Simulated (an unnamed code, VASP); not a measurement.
# HfN: VASP beside the unnamed code, part 2 of 2

Aim: how closely do two programs agree when they are given the same cell, functional and k mesh? The cell is taken from a series of runs on this material, whose earlier steps may have relaxed, scaled, displaced or heated it; both programs get it as it stands.

VASP 6.6.1 and the unnamed code.

So far: Starting point; VASP: zone-centre phonons, LDA.

### Step 3. The unnamed code: zone-centre phonons, LDA

Level of this step: the unnamed code beside VASP: Kohn-Sham DFT, plane waves, LDA (unnamed code).

The unnamed code runs on its PAW soft_1 files.

The same cell, functional (in two slightly different forms), mesh and smearing now go to the unnamed code, which takes its cutoff from its data sets.

input.yaml reads:

```yaml
crystal:
  lattice:
    - [0.0, 2.2117285624, 2.2413755719]
    - [2.2117285624, 0.0, 2.2413755719]
    - [2.2117285624, 2.2117285624, 0.0]
  atoms:
    - { symbol: "N", position: [0.5, 0.5, 0.5] }
    - { symbol: Hf, position: [0.0, 0.0, 0.0] }
kpoints:
  mp_grid: { grid: [16, 16, 16] }
hamiltonian:
  xc: lda
  pseudopotentials: { kind: paw, paw: { folder: soft_1 }, xc_functional: pbe }
scf:
  occupations: { method: methfessel_paxton, width: 0.2 }
output:
  eigenvalues: true
phonons:
  method: dfpt
```

The run is started by

```
$ dft run input.yaml --threads 4 --pin off --max-ram 10240MiB --backend cpu --events-out ev --progress --plain --runs-dir out
```

Numbers of over 12 decimals in the logs are rounded to 6 here.

What it wrote:

```text
zone centre: on kpoints.mp_grid the ground state, and the responses unless they are solved on pairs of k-points, stand on 621 of the mesh's 4096 k-points, reduced under 8 symmetry operations, with k and −k counted as one. Each operation leaves every solved displacement unchanged or reverses it
Engine: dft, x86_64-unknown-linux-gnu
Pseudopotentials: kind: paw
Pseudopotential: N, paw, valence charge 5, recommended cutoff 420 eV (normal), soft_1/N.paw
Pseudopotential: Hf, paw, valence charge 26, recommended cutoff 420 eV (normal), soft_1/Hf.paw
Functional definition: SPW92
  exchange = slater_x
  correlation = pw_c
Crystal: 2 atoms, lattice volume = 21.928 Å³
Basis set: ecut = 420 eV, 411 PW (Γ), exchange–correlation on 48×48×48 points (8 copies of the dense FFT grid, shifted against one another)
Bands: 20, of which v1, the nominal top of the filled ones, is band 16 counted from 1 (15 counted from 0)
Symmetry: 16 space group operations
k-points: 621 of 4096 (irreducible under 8 space group operations)
Non-local potential: N, projectors of the file, l = 0: 2, l = 1: 2, l = 2: 1
Non-local potential: Hf, projectors of the file, l = 0: 3, l = 1: 2, l = 2: 2, l = 3: 3
PAW form: soft (Blöchl's): semilocal exchange-correlation on the pseudo side does not see the compensation charge
PAW frozen core: N, regenerated for the run's functional, and the local potential with it (the file was generated under x = pbe(κ = 0.804, μ = 0.219515), c = pbe(β = 0.066725))
PAW frozen core: Hf, regenerated for the run's functional, and the local potential with it (the file was generated under x = pbe(κ = 0.804, μ = 0.219515), c = pbe(β = 0.066725))
PAW one-centre angular grid: N, 110 points (default); XC on 64 Gauss nodes
PAW one-centre angular grid: Hf, 590 points (default); XC on 64 Gauss nodes
Initial density: superposition of atomic densities (chi_scale 0.1, normalization cell, long waves kept (reshape's long-wave potential 0.00 eV rms))
Initial wavefunctions: pseudopotential atomic-orbital guess
Functional: x = slater, c = lda
SCF iter   1: F=—  HF=-15855.336088 eV  |F-HF|=—  |Δ(HF+E_count)|=         —  Δρ=4.79e-2  dr2=3.24e-1  ethr=3.10e-3  ⟨swp⟩=4.8  Hψ=52962  notcnv=0
preconditioner: auto → Kerker (q_TF=auto, 2.890 Å⁻¹)  [metal: Δε(μ)=0.000 eV  Ē_g=19.294 eV  σ=0.200 eV  W_gap=0.00  n_scr=14 (ndim 8)  ℏωp=42.7 eV  f_vac=0.000  D(μ)=0.55/eV (n_scr^D=0)]
SCF iter   2: F=—  HF=-15855.284555 eV  |F-HF|=—  |Δ(HF+E_count)|=   5.15e-2  S|Δr|=    0.00e0  Δρ=2.81e-2  dr2=7.93e-2  ethr=1.05e-3  ⟨swp⟩=1.2  Hψ=17534  notcnv=0  defer=1
SCF iter   3: F=—  HF=-15855.269191 eV  |F-HF|=—  |Δ(HF+E_count)|=   1.54e-2  S|Δr|=    0.00e0  Δρ=7.81e-3  dr2=9.69e-3  ethr=2.56e-4  ⟨swp⟩=1.0  Hψ=12292  notcnv=0  defer=1
SCF iter   4: F=—  HF=-15855.266793 eV  |F-HF|=—  |Δ(HF+E_count)|=   2.40e-3  S|Δr|=    0.00e0  Δρ=1.59e-3  dr2=3.96e-4  ethr=3.13e-5  ⟨swp⟩=2.1  Hψ=21810  notcnv=0  defer=1
SCF iter   5: F=—  HF=-15855.266950 eV  |F-HF|=—  |Δ(HF+E_count)|=   1.57e-4  S|Δr|=    0.00e0  Δρ=5.96e-4  dr2=6.38e-5  ethr=1.28e-6  ⟨swp⟩=2.5  Hψ=21562  notcnv=0  defer=1
SCF iter   6: F=—  HF=-15855.266770 eV  |F-HF|=—  |Δ(HF+E_count)|=   1.81e-4  S|Δr|=    0.00e0  Δρ=2.27e-4  dr2=5.74e-6  ethr=2.06e-7  ⟨swp⟩=2.8  Hψ=24550  notcnv=0  defer=2
SCF iter   7: F=—  HF=-15855.266767 eV  |F-HF|=—  |Δ(HF+E_count)|=   2.28e-6  S|Δr|=    0.00e0  Δρ=3.49e-5  dr2=1.58e-7  ethr=1.85e-8  ⟨swp⟩=2.5  Hψ=21676  notcnv=0  defer=4
SCF iter   8: F=—  HF=-15855.266770 eV  |F-HF|=—  |Δ(HF+E_count)|=   2.21e-6  S|Δr|=    0.00e0  Δρ=1.41e-5  dr2=5.45e-8  ethr=5.09e-10  ⟨swp⟩=2.2  Hψ=22459  notcnv=0  defer=4
SCF iter   9: F=—  HF=-15855.266770 eV  |F-HF|=—  |Δ(HF+E_count)|=   7.42e-9  S|Δr|=    0.00e0  Δρ=3.06e-6  dr2=1.33e-9  ethr=1.76e-10  ⟨swp⟩=2.0  Hψ=21887  notcnv=0  defer=4
SCF iter  10: F=—  HF=-15855.266770 eV  |F-HF|=—  |Δ(HF+E_count)|=  9.09e-12  S|Δr|=    0.00e0  Δρ=1.20e-6  dr2=3.41e-10  ethr=4.30e-12  ⟨swp⟩=2.1  Hψ=21563  notcnv=0  defer=4
SCF iter  11: F=-15855.266770 eV  HF=-15855.266770 eV  |F-HF|=1.82e-12  |Δ(HF+E_count)|=  7.64e-11  S|Δr|=    0.00e0  Δρ=9.03e-8  dr2=6.77e-13  ethr=1.00e-12  ⟨swp⟩=6.4  Hψ=72639  notcnv=0
SCF 1 converged in 11 iterations: F = -15855.266770 eV  dr2 = 6.77e-13
  greatest PAW one-centre occupation: 0.998 electrons in one spin orbital (limit 2), on the Hf atom at site 1 (counted from 0), in its partial waves of l = 3
DFPT response loops at Γ: preconditioner auto → Kerker (q_TF=auto, 2.890 Å⁻¹) (partly filled bands, converged f_vac=0.000); β = 1.00, the filter's whole step (`scf.mixing.beta` (0.50) is not read by the response loops under this deck's `scf.mixing.preconditioner`; to damp them name `kerker` or `kerker_dos`, under which they read `scf.mixing.beta`, and type it under 1.00, their step now; both keys bind the ground state too); Broyden in place of MSR1
SCF converged after 11 iterations
Stability not checked: this state was not tested for a lower state beside it, because cold or Methfessel-Paxton smearing, or corrected tetrahedra, fill the levels in a way that the test cannot read (fill_not_monotonic; see scf.lower_state_search)
Free energy (F): -15855.266770 eV
Harris-Foulkes:  -15855.266770 eV  (|F-HF|=1.82e-12)
Internal energy: -15855.266464 eV  (E = F + TS)
E sigma→0 (E₀):  -15855.266693 eV
Entropy (-TS):   -0.000306 eV (-0.153 meV/atom)
Fermi energy:    22.944890 eV
--- Per-component energies (eV) ---
  E_band       = 156.136430
  E_kinetic    = 543.162745
  E_local      = -5815.259777  (includes V_loc(G=0)·N_el)
  E_nonlocal   = 111.636220
  E_hartree    = 2871.349927
  E_xc         = -325.922898
  E_vxc        = -333.544602  (∫ρ·V_xc dr)
  E_paw        = -7575.736183  (= ΣΔE_a)
  E_vpaw       = -92.558939  (= ΣTr[D̂ρ^β])
  E_aug_tail   = 0.000978  (compensation charges beyond the density's cutoff)
  E_ewald      = -5667.034607
  E_core_change = 2.537132  (= ΣΔE_core)
  E_smearing   = -0.000306  (= −TS)
  E_closure    = -0.000000  (closes the sum)
  Σ components = -15855.266770   (vs F -15855.266770, Δ=0.00e0)
--- Band table (eV; the first three rows and the last of 621) ---
  k-point 0: bands = [... 12 lower, 19.9780, 20.0572, 20.0572, 22.3854, 22.5429, 22.5429, 24.7213, 25.0456]
  k-point 1: bands = [... 12 lower, 19.5948, 19.7419, 19.7861, 22.5455, 22.6822, 22.6861, 25.0492, 25.3857]
  k-point 2: bands = [... 12 lower, 18.6588, 19.1188, 19.1692, 22.8699, 23.0027, 23.0581, 25.8837, 26.2578]
  k-point 620: bands = [... 12 lower, 17.5024, 18.8905, 19.4025, 19.4025, 27.2222, 28.7830, 28.7830, 29.1654]
--- Phonons (Γ-DFPT): 4 representative perturbations + reference, on 621 of 4096 k-points (Σ response iterations 12) ---
  k mesh reduced under 8 symmetry operations, with k and −k counted as one. Each operation leaves every solved displacement unchanged or reverses it
  ASR residual: 3.179e-5 → 0.000e0 eV/Å²; symmetrization residual: 2.000e-6 eV/Å²
  ASR residual per site (eV/Å²): 3.99e-6 3.18e-5
  Γ frequencies (cm⁻¹): 0.00 0.00 0.00 502.83 544.94 544.94
  non-analytic LO–TO correction: not included (Born effective charges unavailable; polar crystals: no LO–TO splitting at Γ)
```

The job ended after 96 s (4 threads of Intel Xeon at 2.50GHz (Skylake/Cascade Lake), shared host; peak memory 1.1 GiB).

Reading the cycles: dr2 is the Hartree energy of the density residual (eV), the measure of convergence; HF is the Harris–Foulkes estimate of the energy, which meets the free energy F at convergence.

### Step 4. Differences

Known differences besides the potentials themselves: the two LDA forms differ slightly; the data sets hold 31 valence electrons in the unnamed code (on its PAW soft_1 files) and 15 in VASP; the cutoff is 420 eV in the unnamed code and 600 eV in VASP; VASP's log shows a relativistic correction to its local exchange, the unnamed code's none. Total energies have different zeros and are not compared.

The two programs side by side:

```tsv
quantity	unnamed code	VASP	difference
optical mode 1 (cm⁻¹)	502.8	506.7	-0.76 %
optical mode 2 to 3 (cm⁻¹)	544.9	549.0	-0.74 %
```

Modes are paired by rising frequency, not by their patterns, so a pair may set unlike modes beside each other; they are those without the splitting of longitudinal modes.

### Step 5. What came out

* r.m.s. difference of the optical zone-centre modes, each program's sorted by frequency (zone-centre phonons, LDA): 4.0 cm⁻¹
* difference in optical mode 1 (zone-centre phonons, LDA): -0.8 %

**Reading.** The r.m.s. difference of the optical zone-centre modes, each program's sorted by frequency is 4.0 cm⁻¹ (zone-centre phonons, LDA). The data sets hold unlike numbers of valence electrons (31 in the unnamed code and 15 in VASP), so part of the differences may come from the potentials. Among the rows given in per cent, the largest difference of the zone-centre phonons, LDA pair is in optical mode 1, -0.8 %. Such differences can come from data sets, numerical settings and the points named under the comparisons, not from the functional's error against experiment.

[Lines on the potential files, build, host, timing and source positions are cut from VASP's logs without a mark.]

[Logs are printed without paths, hosts, clocks, repeated set-up lines and the standing remarks that a program may print on its own settings, such as how far it seeks lower states.]

[Hosts, paths, dates, database ids (printed as entryN), source tags and the programs' standing remarks are cut or masked in the printed files.]

[VASP runs that did not converge can be left out without a line of their own.]
